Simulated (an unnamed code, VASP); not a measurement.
# B (Boron): VASP beside the unnamed code, part 3 of 3

Aim: how closely do two programs agree when they are given the same cell, functional and k mesh? The cell is taken from a series of runs on this material, whose earlier steps may have relaxed, scaled, displaced or heated it; both programs get it as it stands.

VASP 6.6.1 and the unnamed code.

So far: Set-up; the unnamed code: dielectric response, PBE; VASP: dielectric response, PBE; Differences.

### 5. VASP: dielectric response, LDA

Level of this step: LDA; plane waves and PAW (B) (VASP).

The response to a field tests empty states and converges slowly with the mesh.

Contents of INCAR:

```
SYSTEM = B
PREC = Accurate
ENCUT = 420
EDIFF = 1E-08
NELM = 120
ISMEAR = 0
SIGMA = 0.01
LREAL = .FALSE.
ALGO = Normal
GGA = CA
NBANDS = 30
LORBIT = 11
LWAVE = .FALSE.
LCHARG = .FALSE.
ISIF = 2
LEPSILON = .TRUE.
LASPH = .TRUE.
GGA_COMPAT = .FALSE.
EFERMI = MIDGAP
KPAR = 2
```

Contents of POSCAR:

```
B
1.0
    2.4589500000      1.4196754444      4.1935000000
   -2.4589500000      1.4196754444      4.1935000000
    0.0000000000     -2.8393508888      4.1935000000
B
12
Direct
    0.0101900000      0.6536100000      0.0101900000
    0.0101900000      0.0101900000      0.6536100000
    0.6536100000      0.0101900000      0.0101900000
    0.9898100000      0.3463900000      0.9898100000
    0.3463900000      0.9898100000      0.9898100000
    0.9898100000      0.9898100000      0.3463900000
    0.2211800000      0.6306000000      0.2211800000
    0.2211800000      0.2211800000      0.6306000000
    0.6306000000      0.2211800000      0.2211800000
    0.7788200000      0.3694000000      0.7788200000
    0.3694000000      0.7788200000      0.7788200000
    0.7788200000      0.7788200000      0.3694000000
```

Contents of KPOINTS:

```
Automatic mesh
0
Gamma
6 6 6
0 0 0
```

Potentials, in the order of the species: B (LDA family, release 64).

Command:

```
$ mpirun -np 2 vasp_std
```

Numbers of over 12 decimals in the logs are rounded to 6 here.

The program printed:

```text
[banner, memory and clock lines left out]
running    2 mpi-ranks, on    1 nodes
[...]
LDA part: xc-table for (Slater(with rela. corr.)+CA(PZ))
 , standard interpolation
 POSCAR, INCAR and KPOINTS ok, starting setup
[...]
entering main loop
       N       E                     dE             d eps       ncg     rms          rms(c)
DAV:   1     0.433979575141E+02    0.43398E+02   -0.14518E+04  1920   0.924E+02
DAV:   2    -0.899445164895E+02   -0.13334E+03   -0.12672E+03  2422   0.193E+02
DAV:   3    -0.945160045614E+02   -0.45715E+01   -0.45380E+01  2576   0.325E+01
DAV:   4    -0.945479716201E+02   -0.31967E-01   -0.31932E-01  2528   0.284E+00
[...]
DAV:  14    -0.894746107735E+02    0.13602E-06   -0.76294E-07  2366   0.422E-03    0.835E-04
DAV:  15    -0.894746107516E+02    0.21970E-07   -0.10965E-07  2346   0.176E-03    0.264E-04
DAV:  16    -0.894746107515E+02    0.88221E-10   -0.92594E-09  1542   0.494E-04
   1 F= -.89474611E+02 E0= -.89474611E+02  d E =0.000000E+00
[...]
RMM:  11    -0.233435089237E+01   -0.10645E-05    0.31222E-06  7203   0.398E-04    0.116E-05
RMM:  12    -0.233435068908E+01    0.20329E-06    0.25772E-07  6607   0.370E-04    0.543E-06
 change of polarisation eV/A/(eV/A) component  2 :     0.021     4.470    -0.000
 dielectric tensor                  component  2 :     0.043    10.208    -0.000
 Linear response to external field, progress :
  Direction:   3
       N       E                     dE             d eps       ncg     rms          rms(c)
RMM:   1    -0.166742608694E+01   -0.16674E+01   -0.65548E+00  3976   0.422E+00
RMM:   2    -0.175516207058E+01   -0.87736E-01   -0.20844E-02  3126   0.509E-01    0.168E+00
RMM:   3    -0.164068093116E+01    0.11448E+00   -0.20478E-01  3183   0.138E+00    0.843E-01
RMM:   4    -0.164902626226E+01   -0.83453E-02   -0.21960E-02  3352   0.508E-01    0.371E-01
[...]
RMM:  10    -0.167210914970E+01   -0.69341E-06   -0.28943E-07  3494   0.705E-04    0.411E-05
RMM:  11    -0.167210833143E+01    0.81827E-06   -0.27950E-07  3303   0.434E-04    0.138E-05
RMM:  12    -0.167210868060E+01   -0.34916E-06   -0.46628E-07  3025   0.419E-04    0.513E-06
 change of polarisation eV/A/(eV/A) component  3 :     0.088     0.387     3.226
 dielectric tensor                  component  3 :     0.180     0.798     7.646
 Born effective charges drift removed
```

Parts of OUTCAR (step 5):

```text
  Total       -5.7245007     -5.7245007     -5.5260798      0.0000000      0.0000000      0.0000000
  in kB     -104.4194815   -104.4194815   -100.8001248      0.0000000      0.0000000      0.0000000
  external PRESSURE =    -103.2130292 kB  Pullay stress =       0.0000000 kB

 POSITION                                       TOTAL-FORCE (eV/Angst)
 -----------------------------------------------------------------------------------
     -1.58214      0.91345      2.82638        -0.207081      0.119558      0.242251
      0.00000     -1.82690      2.82638        -0.000000     -0.239117      0.242251
      1.58214      0.91345      2.82638         0.207081      0.119558      0.242251
      1.58214     -0.91345      9.75412         0.207081     -0.119558     -0.242251
     -1.58214     -0.91345      9.75412        -0.207081     -0.119558     -0.242251
      0.00000      1.82690      9.75412        -0.000000      0.239117     -0.242251
     -1.00674      0.58124      4.49946        -0.226234      0.130616     -0.098279
      0.00000     -1.16249      4.49946        -0.000000     -0.261232     -0.098279
      1.00674      0.58124      4.49946         0.226234      0.130616     -0.098279
      1.00674     -0.58124      8.08104         0.226234     -0.130616      0.098279
     -1.00674     -0.58124      8.08104        -0.226234     -0.130616      0.098279
      0.00000      1.16249      8.08104        -0.000000      0.261232      0.098279
 -----------------------------------------------------------------------------------
    total drift:                               -0.000000      0.000000      0.000000

 MACROSCOPIC STATIC DIELECTRIC TENSOR (including local field effects in DFT)
 ------------------------------------------------------
          10.208192     0.000000     0.000000
          -0.000000    10.208192     0.000000
           0.000000     0.000000     7.645712
 ------------------------------------------------------

[... 2 parts as in an earlier step ...]
```

### 6. The unnamed code: dielectric response, LDA

The same cell, functional (in two slightly different forms) and mesh now go to the unnamed code, which takes its cutoff from its data sets.

The cell is taken from a series of runs on this material, whose earlier steps may have relaxed, scaled, displaced or heated it; both programs get it as it stands.

Contents of input.yaml:

```yaml
crystal:
  lattice:
    - [2.45895, 1.4196754444, 4.1935]
    - [-2.45895, 1.4196754444, 4.1935]
    - [0.0, -2.8393508888, 4.1935]
  atoms:
    - { symbol: B, position: [0.01019, 0.65361, 0.01019] }
    - { symbol: B, position: [0.01019, 0.01019, 0.65361] }
    - { symbol: B, position: [0.65361, 0.01019, 0.01019] }
    - { symbol: B, position: [0.98981, 0.34639, 0.98981] }
    - { symbol: B, position: [0.34639, 0.98981, 0.98981] }
    - { symbol: B, position: [0.98981, 0.98981, 0.34639] }
    - { symbol: B, position: [0.22118, 0.6306, 0.22118] }
    - { symbol: B, position: [0.22118, 0.22118, 0.6306] }
    - { symbol: B, position: [0.6306, 0.22118, 0.22118] }
    - { symbol: B, position: [0.77882, 0.3694, 0.77882] }
    - { symbol: B, position: [0.3694, 0.77882, 0.77882] }
    - { symbol: B, position: [0.77882, 0.77882, 0.3694] }
kpoints:
  mp_grid: { grid: [6, 6, 6] }
hamiltonian:
  xc: lda
scf:
  occupations: { method: fixed }
dielectric: {}
```

Command:

```
$ dft run input.yaml --threads 3 --pin off --max-ram 64512MiB --backend cuda --devices 1 --max-vram 24GiB --events-out ev --progress --plain --runs-dir out
```

The program printed:

```text
GPUs: using 1 of 1 available (devices: 1).
[...]
GPU FFT provider: cuFFT
GPU libraries: cuBLAS 13.8.2, cuFFT 12.4.0, cuSOLVER 12.3.4
Crystal: 12 atoms, lattice volume = 87.835 Å³
Basis set: ecut = 420 eV, 1731 PW (Γ), exchange–correlation on 72×72×72 points (8 copies of the dense FFT grid, shifted against one another)
Bands: 30, of which v1, the nominal top of the filled ones, is band 18 counted from 1 (17 counted from 0)
[...]
site 3:
[...]
site 4:
[...]
site 5:
[...]
site 6:
[...]
site 7:
[...]
site 8:
[...]
site 9:
[...]
site 10:
[...]
0.05306    0.03063   -0.04585
    site 11:
        -0.11297    0.00000    0.00000
         0.00000    0.66124    0.03277
         0.00000   -0.06127   -0.04585
  Z* charge neutrality: 8.767e-3 e pre-enforcement
[...]
[key lines of the parts left out:]
SCF converged after 8 iterations
Free energy (F): -1797.145270 eV
Fermi energy:    8.727119 eV
```

Wall time 16 s (1 × NVIDIA H100 80GB HBM3 (shared by up to 3 runs) with 3 threads of AMD EPYC 7R13 (Zen 3), shared host).

### 7. Side by side

What differs besides the data sets and the points named for the pairs above, as far as they apply: the two LDA forms differ slightly; VASP's log shows a relativistic correction to its local exchange, the unnamed code's none. Total energies have different zeros and are not compared.

Compared:

```tsv
quantity	unnamed code	VASP	difference
ε∞ xx	10.22	10.21	+0.07 %
ε∞ yy	10.22	10.21	+0.07 %
ε∞ zz	7.65	7.65	+0.00 %
Born charge of B1 (mean of the diagonal) (e)	-0.17	-0.17	0.00
```

### 8. Results

```yaml
difference_in_eps_infinity_zz_dielectric_response_pbe: -0.056 %
difference_in_eps_infinity_xx_dielectric_response_lda: 0.072 %
```

In words: The difference in ε∞ xx is 0.072 % (dielectric response, LDA), within the 5 % picked in this series as the mark of a large difference. How closely two codes agree says nothing of how well the functional describes the real material.

[Lines on the potential files, build, host, timing and source positions are cut from VASP's logs without a mark.]

[Logs are printed without paths, hosts, clocks, repeated set-up lines and the standing remarks that a program may print on its own settings, such as how far it seeks lower states.]

[Hosts, paths, dates, database ids (printed as entryN), source tags and the programs' standing remarks are cut or masked in the printed files.]

[VASP runs that did not converge can be left out without a line of their own.]
